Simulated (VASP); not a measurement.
# Gap, carriers and strain in TlCl, part 5 of 7

Aim: the gap of TlCl, the masses at its band edges and their response to strain. The start is a cell from a database of measured crystal structures.

VASP 6.6.1, plane waves and PAW; the level of theory is named at each step.

So far, least gap on mesh and path (eV): step 3 (bands on a dense mesh, LDA) 1.84; step 5 (bands with spin-orbit coupling, LDA, spin-orbit coupling) 1.49; step 8 (bands on the mesh of the strain series, LDA) 1.84; step 10 (bands of the strained cell, strain hydrostatic -0.5 %, LDA) 1.80.

The database entry behind the starting cell differs from later determinations by our own check (0.1 to 0.3 % short, probably kX units), so it need not match the best structure at ambient conditions.

**11. Strained cell, atoms relaxed, strain hydrostatic 0.5 %**

Level of this step: LDA; plane waves and PAW (Tl_d, Cl) (VASP).

Contents of INCAR:

```
SYSTEM = TlCl
PREC = Accurate
ENCUT = 400
EDIFF = 1E-06
NELM = 100
ISMEAR = 0
SIGMA = 0.02
LREAL = .FALSE.
ALGO = Normal
GGA = CA
NBANDS = 16
LORBIT = 11
LWAVE = .FALSE.
LCHARG = .FALSE.
KPAR = 4
IBRION = 2
NSW = 30
ISIF = 2
EDIFFG = -0.003
```

Contents of POSCAR:

```
TlCl
1.0
    3.8531700000      0.0000000000      0.0000000000
    0.0000000000      3.8531700000      0.0000000000
    0.0000000000      0.0000000000      3.8531700000
Tl Cl
1 1
Direct
    0.0000000000      0.0000000000      0.0000000000
    0.5000000000      0.5000000000      0.5000000000
```

Contents of KPOINTS:

```
Automatic mesh
0
Gamma
8 8 8
0 0 0
```

The projector-augmented-wave data sets are Tl_d and Cl (LDA family, release 64).

Run with:

```console
> mpirun -np 4 vasp_std
```

Output:

```text
[... set-up lines as in an earlier step ...]
 entering main loop
       N       E                     dE             d eps       ncg     rms          rms(c)
DAV:   1     0.778737544511E+02    0.77874E+02   -0.87108E+03  1224   0.880E+02
DAV:   2    -0.453479155920E+01   -0.82409E+02   -0.79841E+02  1432   0.205E+02
DAV:   3    -0.728857754068E+01   -0.27538E+01   -0.27493E+01  1344   0.342E+01
DAV:   4    -0.730593725504E+01   -0.17360E-01   -0.17359E-01  1488   0.317E+00
[...]
DAV:  10    -0.692635654862E+01   -0.38115E-04   -0.15125E-04  1256   0.674E-02    0.399E-02
DAV:  11    -0.692635415553E+01    0.23931E-05   -0.19226E-05  1344   0.243E-02    0.132E-02
DAV:  12    -0.692635420937E+01   -0.53835E-07   -0.11424E-06  1104   0.669E-03
   1 F= -.69263542E+01 E0= -.69263542E+01  d E =-.692635E+01
[...]
reached required accuracy - stopping structural energy minimisation
```

The job ended after 3 s (4 MPI ranks of Intel Xeon 6975P-C (Granite Rapids), shared host; peak memory 0.55 GiB).

OUTCAR, selected parts (step 11):

```text
  Total       -1.2428932     -1.2428932     -1.2428932      0.0000000     -0.0000000     -0.0000000
  in kB      -34.8088667    -34.8088667    -34.8088667      0.0000000     -0.0000000     -0.0000000
  external PRESSURE =     -34.8088667 kB  Pullay stress =       0.0000000 kB

 POSITION                                       TOTAL-FORCE (eV/Angst)
 -----------------------------------------------------------------------------------
      0.00000      0.00000      0.00000         0.000000      0.000000      0.000000
      1.92658      1.92658      1.92658         0.000000      0.000000      0.000000
 -----------------------------------------------------------------------------------
    total drift:                               -0.000000      0.000000      0.000000

  FREE ENERGIE OF THE ION-ELECTRON SYSTEM (eV)
  ---------------------------------------------------
  free  energy   TOTEN  =        -6.9263542094 eV

  energy  without entropy=       -6.9263542094  energy(sigma->0) =       -6.92635421

[... 2 parts as in an earlier step ...]

[... 2 further parts left out ...]
[key lines of the parts left out:]
E-fermi :   2.4058
```

The forces vanish from the start, and no atom moves.

**12. Bands of the strained cell, strain hydrostatic 0.5 %**

Changes to INCAR since step 11:

```diff
@@ -10,3 +10,3 @@
 GGA = CA
-NBANDS = 16
+NBANDS = 22
 LORBIT = 11
@@ -15,5 +15,2 @@
 KPAR = 4
-IBRION = 2
-NSW = 30
 ISIF = 2
-EDIFFG = -0.003
```

POSCAR is that of step 11.

KPOINTS is that of step 11.

Contents of KPOINTS_OPT:

```
Line mode
16
Line-mode
Reciprocal
  0.00000000   0.00000000   0.00000000 GAMMA
  0.00000000   0.50000000   0.00000000 X

  0.00000000   0.50000000   0.00000000 X
  0.50000000   0.50000000   0.00000000 M

  0.50000000   0.50000000   0.00000000 M
  0.00000000   0.00000000   0.00000000 GAMMA

  0.00000000   0.00000000   0.00000000 GAMMA
  0.50000000   0.50000000   0.50000000 R

  0.50000000   0.50000000   0.50000000 R
  0.00000000   0.50000000   0.00000000 X

  0.50000000   0.50000000   0.00000000 M
  0.50000000   0.50000000   0.50000000 R
```

Run with:

```console
> mpirun -np 4 vasp_std
```

Output:

```text
[... set-up lines as in an earlier step ...]
 entering main loop
       N       E                     dE             d eps       ncg     rms          rms(c)
DAV:   1     0.882060344839E+02    0.88206E+02   -0.82093E+03  1588   0.642E+02
DAV:   2    -0.395215126822E+01   -0.92158E+02   -0.88772E+02  1888   0.182E+02
DAV:   3    -0.728149766314E+01   -0.33293E+01   -0.33157E+01  1896   0.296E+01
DAV:   4    -0.730584494004E+01   -0.24347E-01   -0.24345E-01  1712   0.302E+00
[...]
DAV:  10    -0.692635612650E+01    0.10460E-03   -0.48374E-04  1738   0.800E-02    0.194E-02
DAV:  11    -0.692635417222E+01    0.19543E-05   -0.23870E-05  1878   0.199E-02    0.237E-02
DAV:  12    -0.692635410189E+01    0.70336E-07   -0.16172E-06  1600   0.588E-03
   1 F= -.69263541E+01 E0= -.69263541E+01  d E =-.428517E-26
 Start KPOINTS_OPT (optional k-point list driver)
k-point batch [1-35\96]
       N       E                     dE             ncg
DAV:   1    -0.125382377541E+03   -0.13004E+05     1660
DAV:   2    -0.323836994718E+04   -0.31130E+04     1834
DAV:   3    -0.334921138049E+04   -0.11084E+03     1830
DAV:   4    -0.335000470664E+04   -0.79333E+00     1868
DAV:   5    -0.335001484096E+04   -0.10134E-01     1948
DAV:   6    -0.335001502120E+04   -0.18024E-03     1780
DAV:   7    -0.335001502520E+04   -0.40011E-05     1960
DAV:   8    -0.335001502532E+04   -0.12136E-06     1264
[...]
k-point batch [71-96\96]
       N       E                     dE             ncg
DAV:   1     0.638125978359E+04   -0.15533E+05     1232
DAV:   2     0.406896502571E+04   -0.23123E+04     1410
DAV:   3     0.399611436137E+04   -0.72851E+02     1426
DAV:   4     0.399559241397E+04   -0.52195E+00     1318
DAV:   5     0.399558521609E+04   -0.71979E-02     1382
DAV:   6     0.399558507486E+04   -0.14124E-03     1320
DAV:   7     0.399558507158E+04   -0.32822E-05     1340
DAV:   8     0.399558507147E+04   -0.10896E-06      956
```

Wall time 7.8 s (4 MPI ranks); peak memory 0.64 GiB.

Parts of OUTCAR (step 12):

```text
  Total       -1.2528954     -1.2528954     -1.2528954      0.0000000      0.0000000      0.0000000
  in kB      -35.0889910    -35.0889910    -35.0889910      0.0000000      0.0000000      0.0000000
  external PRESSURE =     -35.0889910 kB  Pullay stress =       0.0000000 kB

  FREE ENERGIE OF THE ION-ELECTRON SYSTEM (eV)
  ---------------------------------------------------
  free  energy   TOTEN  =        -6.9263541019 eV

  energy  without entropy=       -6.9263541019  energy(sigma->0) =       -6.92635410

[... 3 parts as in an earlier step ...]

[... 1 further part left out ...]
[key lines of the parts left out:]
E-fermi :   2.4495
```

The electronic bands at the labelled points (eV, zero at the valence-band top; v1 is the highest filled band, c1 the lowest empty one):

```tsv
point	v4	v3	v2	v1	c1	c2	c3	c4
Γ	-4.65	-1.47	-1.47	-1.47	7.58	7.58	7.58	7.64
0.53 of the way	-5.12	-1.23	-1.23	-0.94	4.01	6.92	6.92	8.06
X	-5.48	-1.03	-1.03	0.00	1.88	6.37	6.37	8.62
0.47 of the way	-4.98	-2.09	-1.01	-0.90	3.18	5.34	6.99	9.11
M	-3.46	-2.96	-2.96	-0.98	4.71	4.71	8.19	8.23
0.47 of the way	-4.91	-2.32	-1.11	-0.50	3.80	5.32	7.09	9.27
Γ	-4.65	-1.47	-1.47	-1.47	7.58	7.58	7.58	7.64
0.47 of the way	-4.74	-1.89	-1.89	-0.50	4.88	4.88	5.09	10.33
R	-2.26	-1.96	-1.96	-1.96	2.36	2.36	2.36	12.50
0.47 of the way	-4.19	-2.19	-1.59	-1.37	3.57	3.67	5.82	10.30
X	-5.48	-1.03	-1.03	0.00	1.88	6.37	6.37	8.62
jump to M	-3.46	-2.96	-2.96	-0.98	4.71	4.71	8.19	8.23
0.47 of the way	-3.04	-2.57	-2.57	-1.46	3.62	3.62	4.89	9.74
R	-2.26	-1.96	-1.96	-1.96	2.36	2.36	2.36	12.50
```

Of the projections kept (Tl, Cl), the largest for each band there; the rest of the weight can lie on other orbitals:

```tsv
point	v4	v3	v2	v1	c1	c2	c3	c4
Γ	Tl 0.87	Cl 0.97	Cl 0.97	Cl 0.97	Tl 0.80	Tl 0.80	Tl 0.80	Tl 1.00
X	Tl 0.76	Cl 0.98	Cl 0.98	Cl 0.65	Tl 0.80	Tl 1.00	Tl 1.00	-
M	Tl 1.00	Cl 0.89	Cl 0.89	Cl 1.00	Tl 0.54	Tl 0.54	Tl 0.59	Tl 1.00
Γ	Tl 0.87	Cl 0.97	Cl 0.97	Cl 0.97	Tl 0.80	Tl 0.80	Tl 0.80	Tl 1.00
R	Tl 1.00	Cl 0.95	Cl 0.95	Cl 0.95	Tl 1.00	Tl 1.00	Tl 1.00	Cl 0.69
X	Tl 0.76	Cl 0.98	Cl 0.98	Cl 0.65	Tl 0.80	Tl 1.00	Tl 1.00	-
```

The electronic bands as a text plot (rows in eV, shown from -5.5 to 7.6 only):

```
    7.4 |+++        ++    ++  ++++++
    6.8 |   +++   ++        ++                       +++   +
    6.3 | +    +++             ++   ++              +   ++
    5.7 |         ++         +++     ++                +
    5.2 |  +        ++    +++ +       ++++         +  +     +
    4.6 |   +         ++++              ++++      +  +    +  +
    4.1 |            +    +  +                      +      ++
    3.5 |    +      +      ++             + +    +++++       ++
    3.0 |     +    +                       +++  +++   +       ++
    2.4 |         +                          +++++     +       ++
    1.9 |      +++                                      ++
    1.4 |
    0.8 |
    0.3 |       *                                        *
   -0.3 |     ** **         **        ***             ***
   -0.8 |   ** *************  **    **   *           *  ***
   -1.4 |******  ** *     * *********     **       ******  ***
   -1.9 |          * *       ***     *****************        ***
   -2.5 |           *** *****                **** **        *****
   -3.0 |             ****                  *    *        ****
   -3.6 |              **                  *      *       **
   -4.1 |             *  *                *        *
   -4.7 |***        **    *** ************          **
   -5.2 |   ********         *                        ****
         Γ      X      M          Γ            R        X|M     R
```

The path shows a direct gap of 1.88 eV (valence top at X, conduction bottom at X).

**13. Strained cell, atoms relaxed, strain along x -0.5 %**

Changes to INCAR since step 12:

```diff
@@ -10,3 +10,3 @@
 GGA = CA
-NBANDS = 22
+NBANDS = 16
 LORBIT = 11
@@ -15,2 +15,5 @@
 KPAR = 4
+IBRION = 2
+NSW = 30
 ISIF = 2
+EDIFFG = -0.003
```

Contents of POSCAR:

```
TlCl
1.0
    3.8148300000      0.0000000000      0.0000000000
    0.0000000000      3.8340000000      0.0000000000
    0.0000000000      0.0000000000      3.8340000000
Tl Cl
1 1
Direct
    0.0000000000      0.0000000000      0.0000000000
    0.5000000000      0.5000000000      0.5000000000
```

KPOINTS is that of step 12.

Run with:

```console
> mpirun -np 4 vasp_std
```

Output:

```text
[... set-up lines as in an earlier step ...]
 entering main loop
       N       E                     dE             d eps       ncg     rms          rms(c)
DAV:   1     0.822254326985E+02    0.82225E+02   -0.88328E+03  2496   0.890E+02
DAV:   2    -0.459782674849E+01   -0.86823E+02   -0.83824E+02  3072   0.211E+02
DAV:   3    -0.729488129527E+01   -0.26971E+01   -0.26937E+01  2904   0.345E+01
DAV:   4    -0.731296217660E+01   -0.18081E-01   -0.18080E-01  3240   0.325E+00
[...]
DAV:  10    -0.694887196556E+01   -0.34064E-04   -0.15763E-04  2864   0.682E-02    0.404E-02
DAV:  11    -0.694886900467E+01    0.29609E-05   -0.21027E-05  2848   0.266E-02    0.136E-02
DAV:  12    -0.694886925158E+01   -0.24691E-06   -0.11505E-06  2560   0.720E-03
   1 F= -.69488693E+01 E0= -.69488693E+01  d E =-.694887E+01
[...]
reached required accuracy - stopping structural energy minimisation
```

It took 5 s on 4 MPI ranks; peak memory 0.64 GiB; 16 s of CPU time.

From OUTCAR (step 13):

```text
  Total       -1.0499784     -1.0947761     -1.0947761      0.0000000      0.0000000      0.0000000
  in kB      -29.9993282    -31.2792624    -31.2792624      0.0000000      0.0000000      0.0000000
  external PRESSURE =     -30.8526176 kB  Pullay stress =       0.0000000 kB

 POSITION                                       TOTAL-FORCE (eV/Angst)
 -----------------------------------------------------------------------------------
      0.00000      0.00000      0.00000         0.000000      0.000000      0.000000
      1.90742      1.91700      1.91700         0.000000      0.000000      0.000000
 -----------------------------------------------------------------------------------
    total drift:                               -0.000000      0.000000      0.000000

  FREE ENERGIE OF THE ION-ELECTRON SYSTEM (eV)
  ---------------------------------------------------
  free  energy   TOTEN  =        -6.9488692516 eV

  energy  without entropy=       -6.9488692516  energy(sigma->0) =       -6.94886925

[... 1 part as in an earlier step ...]

[... 3 further parts left out ...]
[key lines of the parts left out:]
E-fermi :   2.6498
```

The run keeps the 16 symmetry operations of its start, so it cannot find a distortion of lower symmetry.

The forces vanish from the start, and no atom moves.

**14. Bands of the strained cell, strain along x -0.5 %**

Changes to INCAR since step 13:

```diff
@@ -10,3 +10,3 @@
 GGA = CA
-NBANDS = 16
+NBANDS = 22
 LORBIT = 11
@@ -15,5 +15,2 @@
 KPAR = 4
-IBRION = 2
-NSW = 30
 ISIF = 2
-EDIFFG = -0.003
```

POSCAR is that of step 13.

KPOINTS is that of step 13.

Contents of KPOINTS_OPT:

```
Line mode
16
Line-mode
Reciprocal
  0.00000000   0.00000000   0.00000000 GAMMA
  0.00000000   0.00000000   0.50000000 X

  0.00000000   0.00000000   0.50000000 X
  0.00000000   0.50000000   0.50000000 M

  0.00000000   0.50000000   0.50000000 M
  0.00000000   0.00000000   0.00000000 GAMMA

  0.00000000   0.00000000   0.00000000 GAMMA
  0.50000000   0.00000000   0.00000000 Z

  0.50000000   0.00000000   0.00000000 Z
  0.50000000   0.00000000   0.50000000 R

  0.50000000   0.00000000   0.50000000 R
  0.50000000   0.50000000   0.50000000 A

  0.50000000   0.50000000   0.50000000 A
  0.50000000   0.00000000   0.00000000 Z

  0.00000000   0.00000000   0.50000000 X
  0.50000000   0.00000000   0.50000000 R

  0.00000000   0.50000000   0.50000000 M
  0.50000000   0.50000000   0.50000000 A
```

Run with:

```console
> mpirun -np 4 vasp_std
```

Output:

```text
[... set-up lines as in an earlier step ...]
 entering main loop
       N       E                     dE             d eps       ncg     rms          rms(c)
DAV:   1     0.865939628531E+02    0.86594E+02   -0.82840E+03  3476   0.645E+02
DAV:   2    -0.417708282371E+01   -0.90771E+02   -0.87333E+02  3940   0.180E+02
DAV:   3    -0.729061707651E+01   -0.31135E+01   -0.30992E+01  4076   0.289E+01
DAV:   4    -0.731292332520E+01   -0.22306E-01   -0.22304E-01  3652   0.289E+00
[...]
DAV:  10    -0.694887301154E+01    0.85212E-04   -0.36892E-04  3762   0.718E-02    0.233E-02
DAV:  11    -0.694886912769E+01    0.38838E-05   -0.33085E-05  3990   0.230E-02    0.246E-02
DAV:  12    -0.694886899154E+01    0.13615E-06   -0.26078E-06  3510   0.692E-03
   1 F= -.69488690E+01 E0= -.69488690E+01  d E =-.660620E-22
 Start KPOINTS_OPT (optional k-point list driver)
k-point batch [1-75\144]
       N       E                     dE             ncg
DAV:   1     0.289063085133E+03   -0.25612E+05     3452
DAV:   2    -0.667182294914E+04   -0.69609E+04     4010
DAV:   3    -0.691943556129E+04   -0.24761E+03     4012
DAV:   4    -0.692120796342E+04   -0.17724E+01     3822
DAV:   5    -0.692123117521E+04   -0.23212E-01     4184
DAV:   6    -0.692123160486E+04   -0.42965E-03     3898
DAV:   7    -0.692123161462E+04   -0.97600E-05     4228
DAV:   8    -0.692123161488E+04   -0.26469E-06     2690
k-point batch [76-144\144]
       N       E                     dE             ncg
DAV:   1     0.281107872107E+04   -0.42667E+05     3220
DAV:   2    -0.340560990420E+04   -0.62167E+04     3762
DAV:   3    -0.360881146130E+04   -0.20320E+03     3750
DAV:   4    -0.361024197534E+04   -0.14305E+01     3468
DAV:   5    -0.361026083039E+04   -0.18855E-01     3722
DAV:   6    -0.361026118751E+04   -0.35712E-03     3488
DAV:   7    -0.361026119545E+04   -0.79374E-05     3522
DAV:   8    -0.361026119575E+04   -0.30008E-06     2510
```

Wall time 13 s (4 MPI ranks); peak memory 0.83 GiB; 43 s of CPU time.

Parts of OUTCAR (step 14):

```text
  Total       -1.0572411     -1.1020195     -1.1020195      0.0000000      0.0000000      0.0000000
  in kB      -30.2068338    -31.4862150    -31.4862150      0.0000000      0.0000000      0.0000000
  external PRESSURE =     -31.0597546 kB  Pullay stress =       0.0000000 kB

  FREE ENERGIE OF THE ION-ELECTRON SYSTEM (eV)
  ---------------------------------------------------
  free  energy   TOTEN  =        -6.9488689915 eV

  energy  without entropy=       -6.9488689915  energy(sigma->0) =       -6.94886899

[... 2 parts as in an earlier step ...]

[... 2 further parts left out ...]
[key lines of the parts left out:]
E-fermi :   2.6633
```

Within 0.02 Å the cell has space group Pm-3m; at a tight tolerance a small distortion makes it P4/mmm.

Electronic bands along the path, in eV, zero at the valence-band top; v1 is the highest filled band, c1 the lowest empty one:

```tsv
point	v4	v3	v2	v1	c1	c2	c3	c4
Γ	-4.70	-1.58	-1.58	-1.54	7.57	7.62	7.64	7.64
0.47 of the way	-5.13	-1.38	-1.35	-1.13	4.48	7.05	7.12	7.92
X	-5.61	-1.11	-1.09	0.00	1.84	6.33	6.42	8.55
0.53 of the way	-4.95	-2.40	-1.20	-1.07	3.45	5.20	7.24	9.07
M	-3.51	-3.11	-3.11	-1.05	4.74	4.74	8.21	8.35
0.53 of the way	-5.05	-2.30	-1.23	-0.49	4.05	5.53	7.14	9.04
Γ	-4.70	-1.58	-1.58	-1.54	7.57	7.62	7.64	7.64
0.53 of the way	-5.21	-1.33	-1.33	-1.00	4.02	6.93	6.93	7.99
Z	-5.58	-1.11	-1.11	-0.01	1.81	6.36	6.36	8.54
0.53 of the way	-4.93	-2.39	-1.20	-1.09	3.40	5.21	7.17	9.06
R	-3.48	-3.10	-3.10	-1.07	4.69	4.74	8.18	8.29
0.47 of the way	-3.06	-2.70	-2.70	-1.56	3.56	3.60	4.89	9.75
A	-2.24	-2.07	-2.06	-2.06	2.26	2.30	2.30	12.58
0.53 of the way	-4.58	-2.23	-1.59	-1.22	3.49	4.00	6.39	10.13
Z	-5.58	-1.11	-1.11	-0.01	1.81	6.36	6.36	8.54
jump to X	-5.61	-1.11	-1.09	0.00	1.84	6.33	6.42	8.55
0.47 of the way	-5.10	-2.19	-1.09	-0.92	3.17	5.35	6.97	9.09
R	-3.48	-3.10	-3.10	-1.07	4.69	4.74	8.18	8.29
jump to M	-3.51	-3.11	-3.11	-1.05	4.74	4.74	8.21	8.35
0.47 of the way	-3.08	-2.70	-2.70	-1.55	3.61	3.61	4.90	9.80
A	-2.24	-2.07	-2.06	-2.06	2.26	2.30	2.30	12.58
```

Of the projections kept (Tl, Cl), the largest for each band there; the rest of the weight can lie on other orbitals:

```tsv
point	v4	v3	v2	v1	c1	c2	c3	c4
Γ	Tl 0.86	Cl 0.96	Cl 0.96	Cl 0.97	Tl 1.00	Tl 1.00	Tl 0.79	Tl 0.79
X	Tl 0.75	Cl 0.98	Cl 0.98	Cl 0.65	Tl 0.79	Tl 1.00	Tl 1.00	-
M	Tl 1.00	Cl 0.89	Cl 0.89	Cl 1.00	Tl 0.54	Tl 0.54	Tl 0.58	Tl 1.00
Γ	Tl 0.86	Cl 0.96	Cl 0.96	Cl 0.97	Tl 1.00	Tl 1.00	Tl 0.79	Tl 0.79
Z	Tl 0.75	Cl 0.98	Cl 0.98	Cl 0.64	Tl 0.79	Tl 1.00	Tl 1.00	-
R	Tl 1.00	Cl 0.89	Cl 0.89	Cl 1.00	Tl 0.54	Tl 0.55	Tl 0.59	Tl 1.00
```

The electronic bands as a text plot (rows in eV, shown from -5.6 to 7.7 only):

```
    7.4 |++       +   +++++++++      +                  ++  +
    6.9 |  ++   ++         +   +    +    +        ++   +
    6.3 |    +++          +  +  ++++                +++
    5.8 | +     +       +++        ++            +  +  +
    5.2 |        ++   ++ +    +      +          +  +    ++   +
    4.6 |  +       +++                +++ +       +       +++
    4.1 |         +   + +      +      +  +     +         +   ++
    3.5 |   +          +             +    ++    +++     +     +
    3.0 |        +              +   +      ++ ++   +           +
    2.4 |    +  +                  +        +++        +       ++
    1.9 |     ++                 ++                 +++
    1.3 |
    0.8 |
    0.2 |     *                   *                  *
   -0.3 |    * **       *       ** *               ** **
   -0.9 |  ************* **    * ********         * *********
   -1.5 |****  *      * *********  * *   **     ***** * *    **
   -2.0 |       ***      **         * *    ****** **   * *     **
   -2.6 |         ** * **            *    *** * **      ***  ***
   -3.1 |          ****               *****    *          *****
   -3.7 |          **                  **       *         ***
   -4.2 |            *                *          *
   -4.8 |**       *   *********      *            *     **
   -5.3 |  *******             ******              *****
         Γ    X     M       Γ     Z    R     A      Z|X   R|M   A
```

[end of part 5 of 7]

[Lines on the potential files, build, host, timing and source positions are cut from VASP's logs without a mark.]

[Logs are printed without paths, hosts, clocks, repeated set-up lines and the standing remarks that a program may print on its own settings, such as how far it seeks lower states.]

[Hosts, paths, dates, database ids (printed as entryN), source tags and the programs' standing remarks are cut or masked in the printed files.]

[In band tables of VASP the shares of atoms and orbitals are scaled to a sum of 1 inside the atoms' spheres.]
